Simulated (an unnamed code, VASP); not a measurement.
# CuF2 (CuF2 monolayer): VASP beside the unnamed code, part 2 of 2

Aim: how closely do two programs agree when they are given the same cell, functional and k mesh? The cell is taken from a series of runs on this material, whose earlier steps may have relaxed, scaled, displaced or heated it; both programs get it as it stands.

VASP 6.6.1 and the unnamed code.

So far: The structure; the unnamed code: single point, r2SCAN, DFT+U.

## Step 3: VASP: single point, r2SCAN, DFT+U

Level of this step: r2SCAN, DFT+U (Cu d 3.9 eV), spin-polarised from an antiferromagnetic start; plane waves and PAW (Cu, F) (VASP).

The same cell, functional, mesh and smearing now go to VASP, with its own data sets.

Lines of VASP's logs that name or quote its potential files are left out.

INCAR

```
SYSTEM = CuF2
PREC = Accurate
ENCUT = 580
EDIFF = 1E-06
NELM = 200
ISMEAR = -1
SIGMA = 0.03
LREAL = .FALSE.
ALGO = Normal
METAGGA = R2SCAN
LASPH = .TRUE.
NBANDS = 34
ISPIN = 2
MAGMOM = 0.77 -0.77 -0 0 -0 0
LDAU = .TRUE.
LDAUTYPE = 2
LDAUL = 2 -1
LDAUU = 3.9 0
LDAUJ = 0 0
LDAUPRINT = 1
LMAXMIX = 4
LORBIT = 11
LWAVE = .FALSE.
LCHARG = .FALSE.
ISIF = 2
GGA_COMPAT = .FALSE.
LMIXTAU = .TRUE.
KPAR = 2
```

POSCAR

```
CuF2
1.0
    3.6208140600      3.7327980000      0.0000000000
    0.0000000000      7.4655960000      0.0000000000
    0.0000000000      0.0000000000     15.0000000000
Cu F
2 4
Direct
    0.0000000000      0.0000000000      0.5000000000
    0.0000000000      0.5000000000      0.5000000000
    0.5000000000      0.7500000000      0.5000000000
    0.5000000000      0.2500000000      0.5000000000
    0.0000000000      0.2500000000      0.5000000000
    0.0000000000      0.7500000000      0.5000000000
```

KPOINTS

```
Automatic mesh
0
Gamma
7 7 1
0 0 0
```

Potentials, in the order of the species: Cu and F (PBE family, release 64).

Command:

```sh
> mpirun -np 2 vasp_std
```

Numbers of over 12 decimals in the logs are rounded to 6 here.

The program printed:

```text
[banner, memory and clock lines left out]
running    2 mpi-ranks, on    1 nodes
 distrk:  each k-point on    1 cores,    2 groups
 distr:  one band on    1 cores,    1 groups

 POSCAR found type information on POSCAR CuF
 POSCAR found :  2 types and       6 ions
|                                                                             |
|               ----> ADVICE to this user running VASP <----                  |
|                                                                             |
|     You enforced a specific xc type in the INCAR file but a different       |
|     [... a line on the potential file left out ...]
|     I HOPE YOU KNOW WHAT YOU ARE DOING!                                     |
|                                                                             |

 LDA part: xc-table for (None), standard interpolation
 POSCAR, INCAR and KPOINTS ok, starting setup
 FFT: planning ... GRIDC
 FFT: planning ... GRID_SOFT
 FFT: planning ... GRID
 WAVECAR not read
 entering main loop
       N       E                     dE             d eps       ncg     rms          rms(c)
DAV:   1     0.564477548349E+03    0.56448E+03   -0.20361E+04  2176   0.132E+03
DAV:   2     0.618531582716E+02   -0.50262E+03   -0.44389E+03  2744   0.331E+02
DAV:   3    -0.529242168882E+02   -0.11478E+03   -0.11236E+03  2788   0.187E+02
DAV:   4    -0.587449185098E+02   -0.58207E+01   -0.58090E+01  2938   0.562E+01
DAV:   5    -0.588375431380E+02   -0.92625E-01   -0.92560E-01  2826   0.653E+00    0.147E+01
DAV:   6    -0.486953960801E+02    0.10142E+02   -0.32778E+01  3106   0.114E+02    0.501E+00
DAV:   7    -0.439463314933E+02    0.47491E+01   -0.57987E+00  3368   0.313E+01    0.369E+00
DAV:   8    -0.460353598805E+02   -0.20890E+01   -0.85983E-01  3178   0.262E+01    0.222E+00
DAV:   9    -0.431509681094E+02    0.28844E+01   -0.81277E-01  3280   0.162E+01    0.115E+00
DAV:  10    -0.430911329884E+02    0.59835E-01   -0.18249E-01  3390   0.610E+00    0.492E-01
DAV:  11    -0.428716764247E+02    0.21946E+00   -0.67116E-02  2612   0.237E+00    0.195E-01
DAV:  12    -0.426136993015E+02    0.25798E+00   -0.33891E-02  3022   0.207E+00    0.119E-01
DAV:  13    -0.423289509460E+02    0.28475E+00   -0.58430E-02  2364   0.228E+00    0.103E-01
DAV:  14    -0.423039403299E+02    0.25011E-01   -0.96418E-02  2276   0.264E+00    0.146E-01
[...]
DAV:  29    -0.423015709299E+02   -0.45458E-03   -0.95343E-05  2180   0.960E-02    0.493E-03
DAV:  30    -0.423021771272E+02   -0.60620E-03   -0.79005E-05  2180   0.832E-02    0.301E-03
DAV:  31    -0.423024079141E+02   -0.23079E-03   -0.47399E-05  2372   0.609E-02    0.116E-03
DAV:  32    -0.423023991135E+02    0.88006E-05   -0.73058E-06  2300   0.284E-02    0.125E-03
DAV:  33    -0.423024089932E+02   -0.98797E-05   -0.58428E-06  1984   0.247E-02    0.511E-04
DAV:  34    -0.423024002082E+02    0.87850E-05   -0.44681E-06  1948   0.228E-02    0.368E-04
DAV:  35    -0.423024097012E+02   -0.94930E-05   -0.44421E-06  1948   0.220E-02    0.175E-04
DAV:  36    -0.423024096588E+02    0.42383E-07   -0.25906E-06  1944   0.177E-02
   1 F= -.42302410E+02 E0= -.42302410E+02  d E =-.290626E-10  mag=    -0.0000
```

Hardware: 2 MPI ranks of Intel Xeon 6975P-C (Granite Rapids), shared host.

OUTCAR, selected parts (step 3):

```text
ion  position               nearest neighbor table
   1  0.000  0.000  0.500-   3 1.81   4 1.81   6 1.87   5 1.87
   2  0.000  0.500  0.500-   4 1.81   3 1.81   6 1.87   5 1.87
   3  0.500  0.750  0.500-   2 1.81   1 1.81
   4  0.500  0.250  0.500-   1 1.81   2 1.81
   5  0.000  0.250  0.500-   1 1.87   2 1.87
   6  0.000  0.750  0.500-   1 1.87   2 1.87

  LATTYP: Found a base centered orthorhombic cell.
 ALAT       =     7.2416281200
 B/A-ratio  =     1.0309278351
 C/A-ratio  =     2.0713574008

 Subroutine GETGRP returns: Found  8 space group operations
 (whereof  8 operations were pure point group operations)

The static configuration has the point symmetry D_2h.

 Found     16 irreducible k-points:

   k-points           NKPTS =     16   k-points in BZ     NKDIM =     16   number of bands    NBANDS=     34

   dimension x,y,z NGX =    42 NGY =   60 NGZ =  120
   dimension x,y,z NGXF=    84 NGYF=  120 NGZF=  240

   ENCUT  =  580.0 eV  42.63 Ry    6.53 a.u.  10.21 14.66 29.46*2*pi/ulx,y,z

   NELECT =      50.0000    total number of electrons

 k-points in reciprocal lattice and weights: Automatic mesh
   0.00000000  0.00000000  0.00000000       0.020
   0.14285714  0.00000000  0.00000000       0.041
   0.28571429  0.00000000  0.00000000       0.041
   0.42857143  0.00000000  0.00000000       0.041
   0.00000000  0.14285714  0.00000000       0.082
   0.28571429  0.14285714  0.00000000       0.082
   0.42857143  0.14285714  0.00000000       0.082
  -0.42857143  0.14285714  0.00000000       0.041
   0.00000000  0.28571429  0.00000000       0.082
[...]
-0.42857143  0.42857143  0.00000000       0.082
  -0.28571429  0.42857143  0.00000000       0.041

atom =   1  type =  1  l = 2

 onsite density matrix

spin component  1

  0.9899  0.0000  0.0000 -0.0000  0.0000
  0.0000  0.9807  0.0000  0.0000  0.0000
  0.0000  0.0000  0.9669  0.0000 -0.0013
 -0.0000  0.0000  0.0000  0.9827 -0.0000
  0.0000  0.0000 -0.0013 -0.0000  1.0333

spin component  2

  0.9896  0.0000  0.0000  0.0000 -0.0000
  0.0000  0.9791  0.0000 -0.0000  0.0000
  0.0000  0.0000  0.9578 -0.0000  0.0115
  0.0000 -0.0000 -0.0000  0.9813  0.0000
 -0.0000  0.0000  0.0115  0.0000  0.2417

 occupancies and eigenvectors

  o =  0.2415  v =  0.0000  0.0000  0.0000  0.0000  0.0000  0.0000 -0.0000 -0.0160 -0.0000  0.9999      0.0000  0.0000  0.0000  0.0000  0.0000  0.0000  0.0000  0.0000  0.0000  0.0000
  o =  0.9580  v =  0.0000  0.0000  0.0000  0.0000  0.0000  0.0000 -0.0000 -0.9999 -0.0000 -0.0160      0.0000  0.0000  0.0000  0.0000  0.0000  0.0000  0.0000  0.0000  0.0000  0.0000
  o =  0.9669  v =  0.0000 -0.0000  0.9998 -0.0000  0.0198  0.0000  0.0000  0.0000  0.0000  0.0000      0.0000  0.0000  0.0000  0.0000  0.0000  0.0000  0.0000  0.0000  0.0000  0.0000
  o =  0.9791  v =  0.0000  0.0000  0.0000  0.0000  0.0000  0.0000 -1.0000  0.0000  0.0000  0.0000      0.0000  0.0000  0.0000  0.0000  0.0000  0.0000  0.0000  0.0000  0.0000  0.0000
  o =  0.9807  v =  0.0000 -1.0000 -0.0000 -0.0000  0.0000  0.0000  0.0000  0.0000  0.0000  0.0000      0.0000  0.0000  0.0000  0.0000  0.0000  0.0000  0.0000  0.0000  0.0000  0.0000
  o =  0.9813  v =  0.0000  0.0000  0.0000  0.0000  0.0000  0.0000  0.0000 -0.0000  1.0000  0.0000      0.0000  0.0000  0.0000  0.0000  0.0000  0.0000  0.0000  0.0000  0.0000  0.0000
  o =  0.9827  v =  0.0000  0.0000 -0.0000 -1.0000  0.0000  0.0000  0.0000  0.0000  0.0000  0.0000      0.0000  0.0000  0.0000  0.0000  0.0000  0.0000  0.0000  0.0000  0.0000  0.0000
  o =  0.9896  v =  0.0000  0.0000  0.0000  0.0000  0.0000  1.0000  0.0000  0.0000  0.0000  0.0000      0.0000  0.0000  0.0000  0.0000  0.0000  0.0000  0.0000  0.0000  0.0000  0.0000
  o =  0.9899  v =  1.0000  0.0000  0.0000  0.0000  0.0000  0.0000  0.0000  0.0000  0.0000  0.0000      0.0000  0.0000  0.0000  0.0000  0.0000  0.0000  0.0000  0.0000  0.0000  0.0000
  o =  1.0333  v =  0.0000  0.0000 -0.0198  0.0000  0.9998  0.0000  0.0000  0.0000  0.0000  0.0000      0.0000  0.0000  0.0000  0.0000  0.0000  0.0000  0.0000  0.0000  0.0000  0.0000

atom =   2  type =  1  l = 2

 onsite density matrix

spin component  1

  0.9896 -0.0000 -0.0000  0.0000  0.0000
 -0.0000  0.9791 -0.0000 -0.0000  0.0000
 -0.0000 -0.0000  0.9578 -0.0000  0.0115
  0.0000 -0.0000 -0.0000  0.9813 -0.0000
  0.0000  0.0000  0.0115 -0.0000  0.2417

spin component  2

  0.9899  0.0000 -0.0000 -0.0000 -0.0000
  0.0000  0.9807 -0.0000 -0.0000  0.0000
 -0.0000 -0.0000  0.9669 -0.0000 -0.0013
 -0.0000 -0.0000 -0.0000  0.9827  0.0000
 -0.0000  0.0000 -0.0013  0.0000  1.0333

 occupancies and eigenvectors

  o =  0.2415  v =  0.0000 -0.0000 -0.0160  0.0000  0.9999  0.0000  0.0000  0.0000  0.0000  0.0000      0.0000  0.0000  0.0000  0.0000  0.0000  0.0000  0.0000  0.0000  0.0000  0.0000
  o =  0.9580  v =  0.0000  0.0000 -0.9999 -0.0000 -0.0160  0.0000  0.0000  0.0000  0.0000  0.0000      0.0000  0.0000  0.0000  0.0000  0.0000  0.0000  0.0000  0.0000  0.0000  0.0000
  o =  0.9669  v =  0.0000  0.0000  0.0000  0.0000  0.0000  0.0000 -0.0000  0.9998  0.0000  0.0198      0.0000  0.0000  0.0000  0.0000  0.0000  0.0000  0.0000  0.0000  0.0000  0.0000
  o =  0.9791  v =  0.0000 -1.0000 -0.0000  0.0000 -0.0000  0.0000  0.0000  0.0000  0.0000  0.0000      0.0000  0.0000  0.0000  0.0000  0.0000  0.0000  0.0000  0.0000  0.0000  0.0000
  o =  0.9807  v =  0.0000  0.0000  0.0000  0.0000  0.0000  0.0000  1.0000  0.0000 -0.0000  0.0000      0.0000  0.0000  0.0000  0.0000  0.0000  0.0000  0.0000  0.0000  0.0000  0.0000
  o =  0.9813  v =  0.0000  0.0000 -0.0000  1.0000 -0.0000  0.0000  0.0000  0.0000  0.0000  0.0000      0.0000  0.0000  0.0000  0.0000  0.0000  0.0000  0.0000  0.0000  0.0000  0.0000
  o =  0.9827  v =  0.0000  0.0000  0.0000  0.0000  0.0000  0.0000  0.0000  0.0000  1.0000 -0.0000      0.0000  0.0000  0.0000  0.0000  0.0000  0.0000  0.0000  0.0000  0.0000  0.0000
  o =  0.9896  v =  1.0000  0.0000  0.0000  0.0000  0.0000  0.0000  0.0000  0.0000  0.0000  0.0000      0.0000  0.0000  0.0000  0.0000  0.0000  0.0000  0.0000  0.0000  0.0000  0.0000
  o =  0.9899  v =  0.0000  0.0000  0.0000  0.0000  0.0000  1.0000  0.0000  0.0000  0.0000  0.0000      0.0000  0.0000  0.0000  0.0000  0.0000  0.0000  0.0000  0.0000  0.0000  0.0000
  o =  1.0333  v =  0.0000  0.0000  0.0000  0.0000  0.0000  0.0000  0.0000 -0.0198  0.0000  0.9998      0.0000  0.0000  0.0000  0.0000  0.0000  0.0000  0.0000  0.0000  0.0000  0.0000

 average (electrostatic) potential at core
       1 -81.3304       2 -81.3304       3 -87.6781       4 -87.6781       5 -87.3062
       6 -87.3062

 E-fermi :  -6.0245

 spin component 1
 k-point     1 :       0.0000    0.0000    0.0000
  band No.  band energies     occupation
    ...
     21      -7.4926      1.00000
     22      -7.3828      1.00000
     23      -6.9062      1.00000
     24      -6.8889      1.00000
     25      -6.8382      1.00000
     26      -1.8430      0.00000
     27      -0.4858      0.00000
     28       1.0593      0.00000
     29       1.4673      0.00000
     30       3.0220      0.00000
    ...

 k-point     2 :       0.1429    0.0000    0.0000
  band No.  band energies     occupation
    ...
     21      -7.4602      1.00000
     22      -7.1822      1.00000
     23      -7.1073      1.00000
     24      -6.9464      1.00000
     25      -6.8930      1.00000
     26      -2.0136      0.00000
     27      -0.1181      0.00000
     28       1.2490      0.00000
     29       1.7122      0.00000
     30       3.0526      0.00000
    ...

 k-point     3 :       0.2857    0.0000    0.0000
  band No.  band energies     occupation
    ...
     21      -7.3041      1.00000
     22      -7.2464      1.00000
     23      -7.0274      1.00000
     24      -7.0198      1.00000
     25      -6.9021      1.00000
     26      -2.4178      0.00000
     27       0.8489      0.00000
     28       1.7957      0.00000
     29       2.4401      0.00000
     30       2.7285      0.00000
    ...

 k-point     4 :       0.4286    0.0000    0.0000
  band No.  band energies     occupation
    ...
     21      -7.1224      1.00000
     22      -7.0605      1.00000
     23      -7.0128      1.00000
     24      -6.9627      1.00000
     25      -6.9093      1.00000
     26      -2.7346      0.00000
     27       2.0883      0.00000
     28       2.2871      0.00000
     29       2.5551      0.00000
     30       2.6905      0.00000
    ...

 k-point     5 :       0.0000    0.1429    0.0000
  band No.  band energies     occupation
    ...
     21      -7.4046      1.00000
     22      -7.2610      1.00000
     23      -6.9724      1.00000
     24      -6.9218      1.00000
     25      -6.9019      1.00000
     26      -1.9263      0.00000
     27      -0.3120      0.00000
     28       1.1516      0.00000
     29       1.5858      0.00000
     30       3.0840      0.00000
    ...

 k-point     6 :       0.2857    0.1429    0.0000
  band No.  band energies     occupation
    ...
     21      -7.4633      1.00000
     22      -7.3021      1.00000
     23      -7.0875      1.00000
     24      -6.9431      1.00000
     25      -6.9323      1.00000
     26      -2.2108      0.00000
     27       0.3710      0.00000
     28       1.5233      0.00000
     29       2.0734      0.00000
     30       2.8017      0.00000
    ...

  Total        5.1362973     -0.0229932     -0.1938306     -0.0000000      0.0000000      0.0000000
  in kB       20.2954538     -0.0908549     -0.7658982     -0.0000000      0.0000000      0.0000000
  external PRESSURE =       6.4795669 kB  Pullay stress =       0.0000000 kB

  energy-cutoff  :      580.00
  volume of cell :      405.47
      direct lattice vectors                 reciprocal lattice vectors
     3.620814060  3.732798000  0.000000000     0.276180987  0.000000000  0.000000000
     0.000000000  7.465596000  0.000000000    -0.138090493  0.133947779  0.000000000
     0.000000000  0.000000000 15.000000000     0.000000000  0.000000000  0.066666667

 POSITION                                       TOTAL-FORCE (eV/Angst)
 -----------------------------------------------------------------------------------
      0.00000      0.00000      7.50000        -0.000000      0.000000      0.000000
      0.00000      3.73280      7.50000        -0.000000     -0.000000      0.000000
      1.81041      7.46560      7.50000         0.000000      0.000000     -0.000000
      1.81041      3.73280      7.50000         0.000000     -0.000000     -0.000000
      0.00000      1.86640      7.50000        -0.000000     -0.000000      0.000000
      0.00000      5.59920      7.50000        -0.000000     -0.000000      0.000000
 -----------------------------------------------------------------------------------
    total drift:                                0.000000      0.000000      0.000000

  FREE ENERGIE OF THE ION-ELECTRON SYSTEM (eV)
  ---------------------------------------------------
  free  energy   TOTEN  =       -42.3024096588 eV

  energy  without entropy=      -42.3024096588  energy(sigma->0) =      -42.30240966

 total charge
# of ion       s       p       d       tot
------------------------------------------
    1        0.338   0.403   9.083   9.823
    2        0.338   0.403   9.083   9.823
    3        1.732   4.425   0.000   6.157
    4        1.732   4.425   0.000   6.157
    5        1.731   4.404   0.000   6.136
    6        1.731   4.404   0.000   6.136
--------------------------------------------------
tot          7.601  18.465  18.165  44.231

 magnetization (x)
# of ion       s       p       d       tot
------------------------------------------
    1       -0.012  -0.008   0.804   0.784
    2        0.012   0.008  -0.804  -0.784
    3        0.000   0.000   0.000   0.000
    4        0.000   0.000   0.000   0.000
    5        0.000   0.000   0.000   0.000
    6        0.000   0.000   0.000   0.000
--------------------------------------------------
tot          0.000   0.000   0.000   0.000

[... 1 further part left out ...]
```

## Step 4: Differences

Known differences besides the potentials themselves: VASP starts from the moments at which the unnamed code ended; U acts on the PAW sphere in VASP and on atomic orbitals in the unnamed code, so only states and trends compare; VASP keeps PBE cores, the unnamed code makes them for the functional; the data sets hold 66 valence electrons in the unnamed code (on its default PAW (the set named soft_2) files) and 50 in VASP; the cutoff is 500 eV in the unnamed code and 580 eV in VASP; site moments are counted in spheres of each program's own size. Total energies have different zeros and are not compared.

Both answers:

| quantity | unnamed code | VASP | difference |
| --- | --- | --- | --- |
| gap on the k mesh (eV) | 3.670 | 3.954 | -0.284 |
| moment on Cu1 (μB) | 0.77 | 0.78 | -0.02 |
| moment on Cu2 (μB) | -0.77 | -0.78 | +0.02 |

A gap on the mesh is an upper bound, since the band edges may lie between its points. Where the cell holds vacuum, a pressure given here is an average over it and none of the material.

## Step 5: Other set-ups

Further runs change the set-up of one program: the unnamed code's method, potentials or start, or VASP's data sets, cutoff or form of LDA. The table gives the unnamed code less VASP for each quantity, since a change that brings one quantity closer may part another. Site moments also change with the sphere that a data set brings.

| run | gap on the k mesh (eV) | moment on Cu1 (μB) | moment on Cu2 (μB) |
| --- | --- | --- | --- |
| as above | -0.28 | -0.017 | 0.017 |
| VASP with the data sets Cu_sv_GW and F and a cutoff of 670 eV | -0.58 | -0.040 | 0.040 |

## Step 6: Summary of results

```
difference in gap on the k mesh (single point, r2SCAN, DFT+U) : -0.28 eV
```

What this shows: The difference in gap on the k mesh is -0.28 eV (single point, r2SCAN, DFT+U). The data sets hold unlike numbers of valence electrons (66 in the unnamed code and 50 in VASP), so part of the differences may come from the potentials. Single point, r2SCAN, DFT+U, VASP with the data sets Cu_sv_GW and F and a cutoff of 670 eV: the difference in gap on the k mesh goes from -0.28 to -0.58 eV; the difference in moment on Cu1 goes from -0.017 to -0.040 μB; the difference in moment on Cu2 goes from 0.017 to 0.040 μB. How closely two codes agree says nothing of how well the functional describes the real material.

[Lines on the potential files, build, host, timing and source positions are cut from VASP's logs without a mark.]

[Logs are printed without paths, hosts, clocks, repeated set-up lines and the standing remarks that a program may print on its own settings, such as how far it seeks lower states.]

[Hosts, paths, dates, database ids (printed as entryN), source tags and the programs' standing remarks are cut or masked in the printed files.]

[VASP runs that did not converge can be left out without a line of their own.]
